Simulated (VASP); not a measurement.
# KCaF3 (Pm-3m) in VASP: a series of runs, part 2 of 2

VASP 6.6.1. The steps go on from the part before.

## Step 3: Relaxation of cell and atoms, PBEsol, target pressure 6 GPa, at which the enthalpy is minimised

Contents of INCAR:

```
SYSTEM = KCaF3
PREC = Accurate
ENCUT = 600
EDIFF = 1E-7
ISMEAR = 0
SIGMA = 0.01
LREAL = .False.
LASPH = .True.
NELM = 120
ALGO = Normal
ISIF = 3
LWAVE = .False.
LCHARG = .False.
GGA = PS
IBRION = 2
NSW = 80
EDIFFG = -0.01
PSTRESS = 60.0
GGA_COMPAT = .False.
NELMIN = 4
```

Contents of KPOINTS:

```
Automatic mesh
0
Gamma
  6 6 6
  0 0 0
```

Contents of POSCAR:

```
KCaF3
1.0
    4.4817260000      0.0000000000      0.0000000000
    0.0000000000      4.4817260000      0.0000000000
    0.0000000000      0.0000000000      4.4817260000
K Ca F
1 1 3
Direct
    0.5000000000      0.5000000000      0.5000000000
    0.0000000000      0.0000000000      0.0000000000
    0.0000000000      0.5000000000      0.0000000000
    0.0000000000      0.0000000000      0.5000000000
    0.5000000000      0.0000000000      0.0000000000
```

Potentials or basis: VASP PAW PBE potentials, release 64 (K_sv, Ca_sv, F).

Started as:

```bash
> cat potpaw_PBE.64/K_sv/POTCAR potpaw_PBE.64/Ca_sv/POTCAR potpaw_PBE.64/F/POTCAR > POTCAR
> mpirun -np 1 vasp_std > vasp.out
```

OUTCAR:

```text
SYSTEM = KCaF3
   PREC = Accurate
   ENCUT = 600
   EDIFF = 1E-7
   ISMEAR = 0
   LREAL = .False.
   LASPH = .True.
   NELM = 120
   ISIF = 3
   GGA = PS
   IBRION = 2
   NSW = 80
   EDIFFG = -0.01
   PSTRESS = 60.0
   NELMIN = 4

 ion  position               nearest neighbor table
   1  0.500  0.500  0.500-
   2  0.000  0.000  0.000-   3 2.24   4 2.24   5 2.24   4 2.24   3 2.24   5 2.24
   3  0.000  0.500  0.000-   2 2.24   2 2.24
   4  0.000  0.000  0.500-   2 2.24   2 2.24
   5  0.500  0.000  0.000-   2 2.24   2 2.24

  LATTYP: Found a simple cubic cell.
 ALAT       =     4.4817260000

  Lattice vectors:

 A1 = (   4.4817260000,   0.0000000000,   0.0000000000)
 A2 = (   0.0000000000,   4.4817260000,   0.0000000000)
 A3 = (   0.0000000000,   0.0000000000,   4.4817260000)

Analysis of symmetry for initial positions (statically):
=====================================================================
 Subroutine PRICEL returns:
 Original cell was already a primitive cell.

 Routine SETGRP: Setting up the symmetry group for a
 simple cubic supercell.

 Subroutine GETGRP returns: Found 48 space group operations
 (whereof 48 operations were pure point group operations)
[... 150 lines left out ...]
 Gauss-broadening in eV      SIGMA  =   0.01
  energy-cutoff  :      600.00
  volume of cell :       90.02
 maximum number of plane-waves:      3028
 NGX is ok and might be reduce to    36
   NGX = 17   NGY = 17   NGZ = 17

--------------------------------------- Ionic step        1  -------------------------------------------

 number of electron      40.0000007 magnetization

 Free energy of the ion-electron system (eV)
  ---------------------------------------------------
  ext. energy  EPLUGINS =         0.00000000
  ---------------------------------------------------
  free energy    TOTEN  =       -26.26957060 eV

  energy without entropy =      -26.26957060  energy(sigma->0) =      -26.26957060

------------------------ aborting loop because EDIFF is reached ----------------------------------------

  FORCE on cell =-STRESS in cart. coord.  units (eV):
  Direction    XX          YY          ZZ          XY          YZ          ZX
  --------------------------------------------------------------------------------------
  -------------------------------------------------------------------------------------
  Total       -1.2737099     -1.2737099     -1.2737099     -0.0000000      0.0000000      0.0000000
  in kB      -22.6696703    -22.6696703    -22.6696703     -0.0000000      0.0000000      0.0000000
  external PRESSURE =     -82.6696703 kB  Pullay stress =      60.0000000 kB
[... 69 lines left out ...]
--------------------------------------- Ionic step        3  -------------------------------------------

 number of electron      40.0000015 magnetization

 Free energy of the ion-electron system (eV)
  ---------------------------------------------------
  ext. energy  EPLUGINS =         0.00000000
  ---------------------------------------------------
  free energy    TOTEN  =       -26.17244847 eV

  energy without entropy =      -26.17244847  energy(sigma->0) =      -26.17244847

 E-fermi :  -2.1269     XC(G=0):  -9.3126

 val. band max:       -2.2085136388   @ k =   0.5000   0.5000   0.5000
 cond. band min:       4.4513288869   @ k =   0.0000   0.0000   0.0000
 fundamental gap:      6.6598425257
 Fermi energy:        -2.1269196608

 k-point     1 :       0.0000    0.0000    0.0000
  band No.  band energies     occupation
      1     -36.6907      2.00000
      2     -28.3717      2.00000
      3     -21.4222      2.00000
      4     -21.3219      2.00000
      5     -21.3219      2.00000
      6     -18.0682      2.00000
[... 565 lines left out ...]
  energy  without entropy=      -26.1724484746  energy(sigma->0) =      -26.17244847

  enthalpy is  TOTEN    =       -23.2401166124 eV   P V=        2.9323318621

 reached required accuracy - stopping structural energy minimisation
```

CONTCAR:

```text
KCaF3
   1.00000000000000
     4.2781645408419395    0.0000000000000000    0.0000000000000000
    -0.0000000000000000    4.2781645408419395   -0.0000000000000000
     0.0000000000000000    0.0000000000000000    4.2781645408419395
  K               Ca              F
     1     1     3
Direct
     0.5000000000000000    0.5000000000000000    0.5000000000000000
     0.0000000000000000    0.0000000000000000    0.0000000000000000
     0.0000000000000000    0.5000000000000000    0.0000000000000000
     0.0000000000000000    0.0000000000000000    0.5000000000000000
     0.5000000000000000    0.0000000000000000    0.0000000000000000

  0.00000000E+00  0.00000000E+00  0.00000000E+00
  0.00000000E+00  0.00000000E+00  0.00000000E+00
  0.00000000E+00  0.00000000E+00  0.00000000E+00
  0.00000000E+00  0.00000000E+00  0.00000000E+00
  0.00000000E+00  0.00000000E+00  0.00000000E+00
```

Wall time 56 s (1 thread of Intel Xeon 6975P-C (Granite Rapids), shared host); peak memory 0.24 GiB.

Results:

```
Free energy                                                : -26.1724 eV
Relaxed volume                                             : 15.66 Å³/atom
Relaxed cell                                               : a = 4.278 Å, b = 4.278 Å, c = 4.278 Å, α = 90.00°, β = 90.00°, γ = 90.00°
Space group after relaxing (to 0.1 Å)                      : Pm-3m (No. 221)
Energy change on relaxing (the run minimises the enthalpy) : +19.4 meV/atom
Ionic steps                                                : 3
Pressure after relaxing                                    : 6.0 GPa
Band gap on the k mesh                                     : 6.66 eV (least direct gap 6.72 eV)
```

The path:
| step | energy change (eV) | largest force (eV/Å) | pressure (GPa) | volume (Å³) |
| --- | --- | --- | --- | --- |
| 1 | 0.0000 | 0.0000 | -2.27 | 90.02 |
| 2 | 0.0916 | 0.0000 | 5.84 | 78.45 |
| 3 | 0.0971 | 0.0000 | 5.99 | 78.30 |

Final structure:
```
CELL_PARAMETERS angstrom
4.27816 0.00000 0.00000
0.00000 4.27816 0.00000
0.00000 0.00000 4.27816
ATOMIC_POSITIONS crystal
K 0.50000 0.50000 0.50000
Ca 0.00000 0.00000 0.00000
F 0.00000 0.50000 0.00000
F 0.00000 0.00000 0.50000
F 0.50000 0.00000 0.00000
```

Levels at points of the mesh, in eV from the valence-band top:
```
           k point  band 18  band 19  band 20  band 21  band 22  band 23
(0.00, 0.00, 0.00)    -0.06    -0.06    -0.06     6.66     9.26     9.26
(0.50, 0.00, 0.00)    -0.64    -0.13    -0.13     8.82     9.64     9.75
(0.50, 0.50, 0.00)    -0.67    -0.27    -0.01     9.90    10.05    10.05
(0.50, 0.50, 0.50)     0.00     0.00     0.00    10.13    10.13    10.13
```

Caveat: the cell is relaxed towards a set pressure, so the run minimises the enthalpy, not the energy; the PAW data sets were made with another functional, which shifts forces and pressure a little.

## Step 4: Relaxation of cell and atoms, PBEsol, target pressure 8 GPa, at which the enthalpy is minimised

Contents of INCAR:

```
PREC     = Accurate       # precision mode
ENCUT    = 600            # plane-wave cutoff, eV
EDIFF    = 1E-7           # SCF threshold, eV
ISMEAR   = 0              # smearing method
SIGMA    = 0.01           # smearing width, eV
LREAL    = F              # projectors in reciprocal space
LASPH    = T              # aspherical terms in the spheres
NELM     = 120            # most SCF steps
ALGO     = Normal         # electronic algorithm
ISIF     = 3              # what is computed and relaxed
LWAVE    = F              # write WAVECAR
LCHARG   = F              # write CHGCAR
GGA      = PS             # functional
IBRION   = 2              # ionic algorithm
NSW      = 80             # ionic steps
EDIFFG   = -0.01          # ionic threshold
PSTRESS  = 80.0         
GGA_COMPAT= F            
NELMIN   = 4
```

Contents of KPOINTS:

```
Automatic mesh
0
Gamma
  6 6 6
```

POSCAR is that of step 3.

Started as:

```bash
> cat potpaw_PBE.64/K_sv/POTCAR potpaw_PBE.64/Ca_sv/POTCAR potpaw_PBE.64/F/POTCAR > POTCAR
> mpirun -np 1 vasp_std > vasp.out
```

Wall time 51 s (1 thread of Intel Xeon 6975P-C (Granite Rapids), shared host); peak memory 0.24 GiB.

It converged, with:

- Free energy: -26.0914 eV
- Relaxed volume: 15.29 Å³/atom
- Relaxed cell: a = 4.244 Å, b = 4.244 Å, c = 4.244 Å, α = 90.00°, β = 90.00°, γ = 90.00°
- Space group after relaxing (to 0.1 Å): Pm-3m (No. 221)
- Energy change on relaxing (the run minimises the enthalpy): +35.6 meV/atom
- Ionic steps: 3
- Pressure after relaxing: 8.0 GPa
- Band gap on the k mesh: 6.78 eV (least direct gap 6.81 eV)

Step by step:
```
step  energy change (eV)  largest force (eV/Å)  pressure (GPa)  volume (Å³)
   1              0.0000                0.0000           -2.27        90.02
   2              0.2114                0.0000            8.77        75.81
   3              0.1781                0.0000            8.02        76.44
```

Final structure:
```yaml
crystal:
  lattice:
    - [4.24405, 0.00000, 0.00000]
    - [0.00000, 4.24405, 0.00000]
    - [0.00000, 0.00000, 4.24405]
  atoms:
    - { symbol: K, position: [0.50000, 0.50000, 0.50000] }
    - { symbol: Ca, position: [0.00000, 0.00000, 0.00000] }
    - { symbol: F, position: [0.00000, 0.50000, 0.00000] }
    - { symbol: F, position: [0.00000, 0.00000, 0.50000] }
    - { symbol: F, position: [0.50000, 0.00000, 0.00000] }
```

Levels at points of the mesh, in eV from the valence-band top:
| k point | band 18 | band 19 | band 20 | band 21 | band 22 | band 23 |
| --- | --- | --- | --- | --- | --- | --- |
| (0.00, 0.00, 0.00) | -0.03 | -0.03 | -0.03 | 6.78 | 9.33 | 9.33 |
| (0.50, 0.00, 0.00) | -0.67 | -0.09 | -0.09 | 8.95 | 9.82 | 9.85 |
| (0.50, 0.50, 0.00) | -0.69 | -0.22 | -0.01 | 10.05 | 10.17 | 10.17 |
| (0.50, 0.50, 0.50) | 0.00 | 0.00 | 0.00 | 10.21 | 10.21 | 10.21 |

Caveat: the cell is relaxed towards a set pressure, so the run minimises the enthalpy, not the energy; the volume moved by over 15 % at a fixed basis, so the end points are rough; the PAW data sets were made with another functional, which shifts forces and pressure a little.

## Step 5: Summary

```csv
cell,gap on the mesh (eV),pressure (GPa)
relaxed to 4 GPa,6.53,4.0
relaxed to 6 GPa,6.66,6.0
relaxed to 8 GPa,6.78,8.0
```

Alike in all rows: task relaxation of cell and atoms; level PBEsol; potentials or basis VASP PAW PBE potentials, release 64 (K_sv, Ca_sv, F); no spin polarisation; k mesh 6 × 6 × 6; cutoff (eV) 600; smearing gaussian 0.01 eV.

Caveats: the cell is relaxed towards a set pressure, so the run minimises the enthalpy, not the energy; the PAW data sets were made with another functional, which shifts forces and pressure a little; the volume moved by over 15 % at a fixed basis, so the end points are rough (at least some runs).

Total energies depend on the potentials used, so only differences within one code and one set of settings carry meaning.
